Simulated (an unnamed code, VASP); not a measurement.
**Cross-check of Al2O3 (amorphous Al2O3) between VASP and the unnamed code**

Aim: how closely do two programs agree when they are given the same cell, functional and k mesh? The cell is taken from a series of runs on this material, whose earlier steps may have relaxed, scaled, displaced or heated it; both programs get it as it stands.

Method: plane waves, with VASP 6.6.1 beside it; PBE, in the unnamed code.

## 1. The structure

The cell holds 155 atoms: 62 Al and 93 O. Cell: a = 12.482 Å, b = 12.482 Å, c = 12.482 Å, α = 90.0°, β = 90.0°, γ = 90.0°. As first built, before any earlier steps moved the atoms or strained the cell (in the runner's words): 155 atoms (62 Al, 93 O) placed at random at 2.7 g/cm^3, melted at 5000 K for 10 ps at fixed volume with the Morse and Coulomb pair potential with partial charges (Pedone, Malavasi, Menziani, Cormack and Segre, J. Phys. Chem. B 110, 11780 (2006)). Quenched from 5000 K to 300 K at 20 K/ps and fixed volume, held 5 ps, then minimised at fixed cell.

## 2. The unnamed code: single point, PBE

The unnamed code runs on its default PAW (the set named soft_2) files.

With cell and atoms fixed, the geometry can't cause a difference; cores, projectors, grids and the points listed under the comparison can.

Contents of input.yaml:

```yaml
crystal:
  lattice:
    - [12.4819, 0.0, 0.0]
    - [0.0, 12.4819, 0.0]
    - [0.0, 0.0, 12.4819]
  atoms:
    - { symbol: Al, position: [0.30669, 0.67141, 0.01968] }
    - { symbol: Al, position: [0.86345, 0.92857, 0.45912] }
    - { symbol: Al, position: [0.18981, 0.59319, 0.81292] }
    - { symbol: Al, position: [0.43655, 0.87144, 0.52953] }
    - { symbol: Al, position: [0.02913, 0.76076, 0.6926] }
    - { symbol: Al, position: [0.56347, 0.35111, 0.94566] }
    - { symbol: Al, position: [0.94434, 0.85261, 0.90468] }
    - { symbol: Al, position: [0.05765, 0.57047, 0.47701] }
    - { symbol: Al, position: [0.26615, 0.26121, 0.42547] }
    - { symbol: Al, position: [0.82457, 0.21731, 0.2295] }
    - { symbol: Al, position: [0.42873, 0.92094, 0.26886] }
    - { symbol: Al, position: [0.62018, 0.69063, 0.55753] }
    - { symbol: Al, position: [0.19181, 0.05155, 0.17968] }
    - { symbol: Al, position: [0.20817, 0.21895, 0.97682] }
    - { symbol: Al, position: [0.45393, 0.44377, 0.50152] }
    - { symbol: Al, position: [0.07127, 0.30999, 0.56341] }
    - { symbol: Al, position: [0.32226, 0.01003, 0.96869] }
    - { symbol: Al, position: [0.94127, 0.01663, 0.16559] }
    - { symbol: Al, position: [0.19588, 0.86483, 0.53006] }
    - { symbol: Al, position: [0.79574, 0.88213, 0.72369] }
    - { symbol: Al, position: [0.60588, 0.53106, 0.34182] }
    - { symbol: Al, position: [0.59249, 0.73239, 0.77927] }
    - { symbol: Al, position: [0.63615, 0.30761, 0.35177] }
    - { symbol: Al, position: [0.40143, 0.6582, 0.24762] }
    - { symbol: Al, position: [0.73916, 0.9342, 0.03046] }
    - { symbol: Al, position: [0.27901, 0.02286, 0.39339] }
    - { symbol: Al, position: [0.04146, 0.16798, 0.76704] }
    - { symbol: Al, position: [0.46888, 0.20494, 0.47614] }
    - { symbol: Al, position: [0.08983, 0.42347, 0.28892] }
    - { symbol: Al, position: [0.23227, 0.11591, 0.61948] }
[... 119 atom lines left out ...]
    - { symbol: O, position: [0.81712, 0.40729, 0.49408] }
    - { symbol: O, position: [0.6978, 0.38048, 0.91464] }
    - { symbol: O, position: [0.59952, 0.36525, 0.23433] }
    - { symbol: O, position: [0.08033, 0.5064, 0.80143] }
    - { symbol: O, position: [0.73971, 0.59828, 0.57925] }
    - { symbol: O, position: [0.32926, 0.15366, 0.93351] }
kpoints:
  mp_grid: { grid: [1, 1, 1] }
hamiltonian:
  xc: pbe
scf:
  occupations: { method: fixed }
output:
  forces: true
  stress: true
  populations: true
  dos:
    method: { smearing: { sigma: 0.08 } }
    de: 0.1
    projected: { site_lists: { Al: [Al], O: [O] } }
  eigenvalues: true
  write_density: true
  write_potential: true
  volumetric_format: npy
```

Run with:

```sh
> dft run input.yaml --threads 8 --pin off --max-ram 15872MiB --backend cpu --events-out ev --progress --plain --runs-dir out
```

Numbers of over 12 decimals in the logs are rounded to 6 here.

Output:

```text
Engine: dft, aarch64-unknown-linux-gnu
Pseudopotentials: kind: paw
Pseudopotential: Al, paw, valence charge 3, recommended cutoff 420 eV (normal), Al.paw
Pseudopotential: O, paw, valence charge 6, recommended cutoff 420 eV (normal), O.paw
Functional definition: PBE
  parameter kappa = 0.804
  parameter beta = 0.066725
  exchange = pbe_x(kappa = kappa, mu = beta*pi^2/3)
  correlation = pbe_c(beta = beta)
Crystal: 155 atoms, lattice volume = 1944.653 Å³
Basis set: ecut = 420 eV, 38089 PW (Γ), exchange–correlation on 180×180×180 points (8 copies of the dense FFT grid, shifted against one another)
Bands: 527, of which v1, the nominal top of the filled ones, is band 372 counted from 1 (371 counted from 0)
Symmetry: 1 space group operations
Space group: P1 (ITA 1), of the structure as read, at distance tolerance 1.2e-4 Å
k-points: 1
Non-local potential: Al, projectors of the file, l = 0: 2, l = 1: 2, l = 2: 1
Non-local potential: O, projectors of the file, l = 0: 2, l = 1: 2, l = 2: 1
PAW form: soft (Blöchl's): semilocal exchange-correlation on the pseudo side does not see the compensation charge
PAW one-centre angular grid: Al, 110 points (default); XC on 64 Gauss nodes
PAW one-centre angular grid: O, 110 points (default); XC on 64 Gauss nodes
Initial density: superposition of atomic densities (neutral atoms: chi_scale 0, normalization atom), corrected by the library's trained network
Initial wavefunctions: pseudopotential atomic-orbital guess
Functional: x = pbe(κ = 0.804, μ = 0.219515), c = pbe(β = 0.066725)
SCF iter   1: F=—  HF=-86304.303372 eV  |F-HF|=—  |Δ(HF+E_count)|=         —  Δρ=2.37e-3  dr2=2.45e-1  ethr=1.77e-3  ⟨swp⟩=5.0  Hψ=1905  notcnv=0  defer=151
preconditioner: auto → Resta (q_TF=auto, 2.325 Å⁻¹)  ε∞=3.3  [insulator: Δε(μ)=3.079 eV  Ē_g=15.261 eV  n_scr=436 (ndim 8)  ℏωp=23.0 eV  f_vac=0.088  ε∞_Penn≈3.3]
SCF iter   2: F=—  HF=-86304.265804 eV  |F-HF|=—  |Δ(HF+E_count)|=   3.76e-2  Δρ=1.34e-3  dr2=6.26e-2  ethr=3.29e-5  ⟨swp⟩=2.0  Hψ=891  notcnv=0  defer=153
SCF iter   3: F=—  HF=-86304.260417 eV  |F-HF|=—  |Δ(HF+E_count)|=   5.39e-3  Δρ=6.57e-4  dr2=1.78e-2  ethr=8.41e-6  ⟨swp⟩=3.0  Hψ=669  notcnv=0  defer=153
SCF iter   4: F=—  HF=-86304.256735 eV  |F-HF|=—  |Δ(HF+E_count)|=   3.68e-3  Δρ=2.24e-4  dr2=1.17e-3  ethr=2.40e-6  ⟨swp⟩=3.0  Hψ=664  notcnv=0  defer=153
SCF iter   5: F=—  HF=-86304.256776 eV  |F-HF|=—  |Δ(HF+E_count)|=   4.06e-5  Δρ=1.62e-4  dr2=4.13e-4  ethr=1.58e-7  ⟨swp⟩=2.0  Hψ=700  notcnv=0  defer=153
SCF iter   6: F=—  HF=-86304.256752 eV  |F-HF|=—  |Δ(HF+E_count)|=   2.37e-5  Δρ=3.42e-5  dr2=2.74e-5  ethr=5.56e-8  ⟨swp⟩=2.0  Hψ=700  notcnv=0  defer=151
SCF iter   7: F=—  HF=-86304.260476 eV  |F-HF|=—  |Δ(HF+E_count)|=   3.72e-3  Δρ=1.47e-5  dr2=4.22e-6  ethr=3.68e-9  ⟨swp⟩=2.0  Hψ=899  notcnv=0  defer=148
SCF iter   8: F=—  HF=-86304.260479 eV  |F-HF|=—  |Δ(HF+E_count)|=   2.22e-6  Δρ=1.06e-5  dr2=1.81e-6  ethr=5.67e-10  ⟨swp⟩=2.0  Hψ=751  notcnv=0  defer=148
SCF iter   9: F=-86304.260478 eV  HF=-86304.260478 eV  |F-HF|=3.86e-8  |Δ(HF+E_count)|=   9.65e-8  Δρ=1.93e-6  dr2=7.25e-8  ethr=1.34e-11  ⟨swp⟩=23.0  Hψ=5174  notcnv=0
SCF 1 converged in 9 iterations: F = -86304.260478 eV  dr2 = 7.25e-8
  greatest PAW one-centre occupation: 0.863 electrons in one spin orbital (limit 2), on the O atom at site 130 (counted from 0), in its partial waves of l = 0
SCF converged after 9 iterations
Free energy (F): -86304.260478 eV
Harris-Foulkes:  -86304.260478 eV  (|F-HF|=3.86e-8)
Internal energy: -86304.260478 eV  (E = F + TS)
E sigma→0 (E₀):  -86304.260478 eV
Fermi energy:    4.220099 eV
--- Per-component energies (eV) ---
  E_band       = -2226.123044
  E_kinetic    = 18115.596892
  E_local      = -46136.427820  (includes V_loc(G=0)·N_el)
  E_nonlocal   = 5071.996528
  E_hartree    = 17508.873768
  E_xc         = -9416.468721
  E_vxc        = -10667.234714  (∫ρ·V_xc dr)
  E_paw        = -43750.364200  (= ΣΔE_a)
  E_vpaw       = -3628.030032  (= ΣTr[D̂ρ^β])
  E_aug_tail   = 0.234767  (compensation charges beyond the density's cutoff)
  E_ewald      = -27697.701693
  E_smearing   = -0.000000  (= −TS)
  E_closure    = 0.000000  (closes the sum)
  Σ components = -86304.260478   (vs F -86304.260478, Δ=0.00e0)
--- Forces (eV/Å), atoms counted from 1 ---
  atom   1  Al     0.23097930     0.32364587    -0.42685569
  atom   2  Al     0.08792227    -0.01498057    -0.24024373
  atom   3  Al     0.19993864    -0.01350551     0.07490212
  atom   4  Al     0.12869736    -0.23748768    -0.10452996
  atom   5  Al     0.04955366     0.24564701     0.14291650
  atom   6  Al     0.24752283     0.03321228    -0.00966467
  atom   7  Al     0.06763088     0.02481839     0.82833838
  atom   8  Al    -0.15647797    -0.42614236    -0.39096015
  atom   9  Al     0.60652936     0.01542362     0.06652574
  atom  10  Al    -0.08789268     0.05125616    -0.31849808
[...]
-0.650960      -0.050497       1.942114
  P = ⅓ Tr σ = 1.5989 GPa (15.989 kbar)
--- Band table (eV) ---
  k-point 0: bands = [... 368 lower, 3.7701, 3.8095, 3.9234, 4.2201, 7.1181, 8.4851, 8.6095, 8.7111, ... 151 higher]
--- Löwdin populations: 155 sites ---
  site symbol       q [e]
     0     Al      1.6162
     1     Al      1.6572
     2     Al      1.6104
     3     Al      1.6168
     4     Al      1.6057
     5     Al      1.5970
     6     Al      1.6255
     7     Al      1.6318
     8     Al      1.6104
     9     Al      1.5936
    10     Al      1.6035
    11     Al      1.6692
    12     Al      1.6471
    13     Al      1.6263
    14     Al      1.5908
    15     Al      1.6176
    16     Al      1.6227
    17     Al      1.6347
    18     Al      1.6240
    19     Al      1.6176
    20     Al      1.6801
    21     Al      1.6112
    22     Al      1.6235
    23     Al      1.5973
[...]
147      O      6.8333
   148      O      6.8576
   149      O      6.8517
   150      O      6.8630
   151      O      6.8713
   152      O      6.8689
   153      O      6.8371
   154      O      6.8439
  spilling = 0.008492 (of n_electrons = 744.000000)
```

Elapsed: 23 s, on 8 threads of Arm Neoverse V2, shared host; peak memory 2.8 GiB.

## 3. VASP: single point, PBE

The same cell, functional and mesh now go to VASP, with its own data sets.

Lines of VASP's logs that name or quote its potential files are left out.

Contents of INCAR:

```
SYSTEM = Al2O3
PREC = Accurate
ENCUT = 600
EDIFF = 1E-06
NELM = 120
ISMEAR = 0
SIGMA = 0.01
LREAL = Auto
ALGO = Normal
GGA = PE
NBANDS = 480
LORBIT = 11
LWAVE = .FALSE.
LCHARG = .FALSE.
ISIF = 2
LASPH = .TRUE.
GGA_COMPAT = .FALSE.
EFERMI = MIDGAP
```

Contents of POSCAR:

```
Al2O3
1.0
   12.4819000000      0.0000000000      0.0000000000
    0.0000000000     12.4819000000      0.0000000000
    0.0000000000      0.0000000000     12.4819000000
Al O
62 93
Direct
    0.3066900000      0.6714100000      0.0196800000
    0.8634500000      0.9285700000      0.4591200000
    0.1898100000      0.5931900000      0.8129200000
    0.4365500000      0.8714400000      0.5295300000
    0.0291300000      0.7607600000      0.6926000000
    0.5634700000      0.3511100000      0.9456600000
    0.9443400000      0.8526100000      0.9046800000
    0.0576500000      0.5704700000      0.4770100000
    0.2661500000      0.2612100000      0.4254700000
    0.8245700000      0.2173100000      0.2295000000
    0.4287300000      0.9209400000      0.2688600000
    0.6201800000      0.6906300000      0.5575300000
    0.1918100000      0.0515500000      0.1796800000
    0.2081700000      0.2189500000      0.9768200000
    0.4539300000      0.4437700000      0.5015200000
    0.0712700000      0.3099900000      0.5634100000
    0.3222600000      0.0100300000      0.9686900000
    0.9412700000      0.0166300000      0.1655900000
    0.1958800000      0.8648300000      0.5300600000
    0.7957400000      0.8821300000      0.7236900000
    0.6058800000      0.5310600000      0.3418200000
    0.5924900000      0.7323900000      0.7792700000
    0.6361500000      0.3076100000      0.3517700000
    0.4014300000      0.6582000000      0.2476200000
    0.7391600000      0.9342000000      0.0304600000
    0.2790100000      0.0228600000      0.3933900000
    0.0414600000      0.1679800000      0.7670400000
    0.4688800000      0.2049400000      0.4761400000
    0.0898300000      0.4234700000      0.2889200000
    0.2322700000      0.1159100000      0.6194800000
[... 119 atom lines left out ...]
    0.8171200000      0.4072900000      0.4940800000
    0.6978000000      0.3804800000      0.9146400000
    0.5995200000      0.3652500000      0.2343300000
    0.0803300000      0.5064000000      0.8014300000
    0.7397100000      0.5982800000      0.5792500000
    0.3292600000      0.1536600000      0.9335100000
```

Contents of KPOINTS:

```
Automatic mesh
0
Gamma
1 1 1
0 0 0
```

PAW data sets: Al and O (PBE family, release 64).

Run with:

```sh
> export OMP_NUM_THREADS=3
> mpirun -np 1 vasp_gam
```

Output:

```text
[banner, memory and clock lines left out]
running    1 mpi-ranks, on    1 nodes
[...]
Offloading initialized ...    1 GPUs detected
[...]
LDA part: xc-table for (Slater+PW92), standard interpolation
 POSCAR, INCAR and KPOINTS ok, starting setup
[...]
entering main loop
       N       E                     dE             d eps       ncg     rms          rms(c)
DAV:   1     0.697580367875E+04    0.69758E+04   -0.46171E+05   968   0.169E+03
DAV:   2    -0.637566843338E+03   -0.76134E+04   -0.73540E+04  1208   0.375E+02
DAV:   3    -0.130047296765E+04   -0.66291E+03   -0.65821E+03  1120   0.116E+02
DAV:   4    -0.131407409598E+04   -0.13601E+02   -0.13543E+02  1112   0.182E+01
[...]
DAV:  17    -0.113509745667E+04   -0.17989E-05   -0.86398E-05  1152   0.180E-02    0.102E-02
DAV:  18    -0.113509745686E+04   -0.19098E-06   -0.11205E-05  1136   0.575E-03    0.729E-03
DAV:  19    -0.113509745588E+04    0.98072E-06   -0.24511E-06   816   0.467E-03
   1 F= -.11350975E+04 E0= -.11350975E+04  d E =0.000000E+00
```

Parts of OUTCAR (step 3):

```text
  Total        5.7886011     22.3111248     20.5240822      6.6339373     -0.5857639     -7.9432374
  in kB        4.7691623     18.3818811     16.9095571      5.4656252     -0.4826042     -6.5443426
  external PRESSURE =      13.3535335 kB  Pullay stress =       0.0000000 kB

  FREE ENERGIE OF THE ION-ELECTRON SYSTEM (eV)
  ---------------------------------------------------
  free  energy   TOTEN  =     -1135.0974558782 eV

  energy  without entropy=    -1135.0974558782  energy(sigma->0) =    -1135.09745588

[... 3 further parts left out ...]
[key lines of the parts left out:]
E-fermi :   4.5800
```

The run ends at a pressure of 1.34 GPa, with forces up to 1.4 eV/Å.

## 4. Side by side

Known differences besides the potentials themselves: fixed occupations in the unnamed code, narrow Gaussian smearing in VASP; the cutoff is 420 eV in the unnamed code and 600 eV in VASP (PREC = Accurate, projectors in real space). Total energies have different zeros and are not compared.

The two programs side by side:

```
              quantity  unnamed  VASP  difference
        pressure (GPa)    1.60   1.34       +0.26
gap on the k mesh (eV)   2.898  2.888      +0.010
```

Forces on 10 of the 155 atoms, those with the largest forces and the largest differences (eV/Å; atoms numbered as in POSCAR):

```
atom         unnamed x, y, z            VASP x, y, z
Al25    0.281, -0.327, 0.444    0.243, -0.311, 0.473
Al48   -0.006, 0.108, -0.034    -0.016, 0.118, 0.005
 O80  -0.122, -0.067, -1.307  -0.105, -0.074, -1.340
 O89    1.075, 0.003, -0.742    1.094, 0.001, -0.753
O103   -0.106, 0.937, -0.287   -0.117, 0.975, -0.279
O120   -1.219, -0.137, 0.151   -1.241, -0.136, 0.156
O125     0.450, 0.413, 1.225     0.454, 0.418, 1.242
O126    -0.048, 0.921, 0.694    -0.061, 0.934, 0.703
O131   -0.800, 0.686, -0.380   -0.816, 0.698, -0.395
O133  -0.159, -1.014, -0.492  -0.160, -1.029, -0.496
```

The forces differ by 12 meV/Å r.m.s., which is 3.1 % of the r.m.s. force of 0.382 eV/Å (both taken over all components). A gap on the mesh is an upper bound, since the band edges may lie between its points.

## 5. What came out

| Property | Result |
| --- | --- |
| r.m.s. force difference (single point, PBE) | 3.1 % of the r.m.s. force |

The r.m.s. force difference is 3.1 % of the r.m.s. force (single point, PBE), at about the 3 % picked in this series as the mark of a large difference. Such differences can come from data sets, numerical settings and the points named under the comparisons, not from the functional's error against experiment.

[Lines on the potential files, build, host, timing and source positions are cut from VASP's logs without a mark.]

[Logs are printed without paths, hosts, clocks, repeated set-up lines and the standing remarks that a program may print on its own settings, such as how far it seeks lower states.]

[Hosts, paths, dates, database ids (printed as entryN), source tags and the programs' standing remarks are cut or masked in the printed files.]

[VASP runs that did not converge can be left out without a line of their own.]
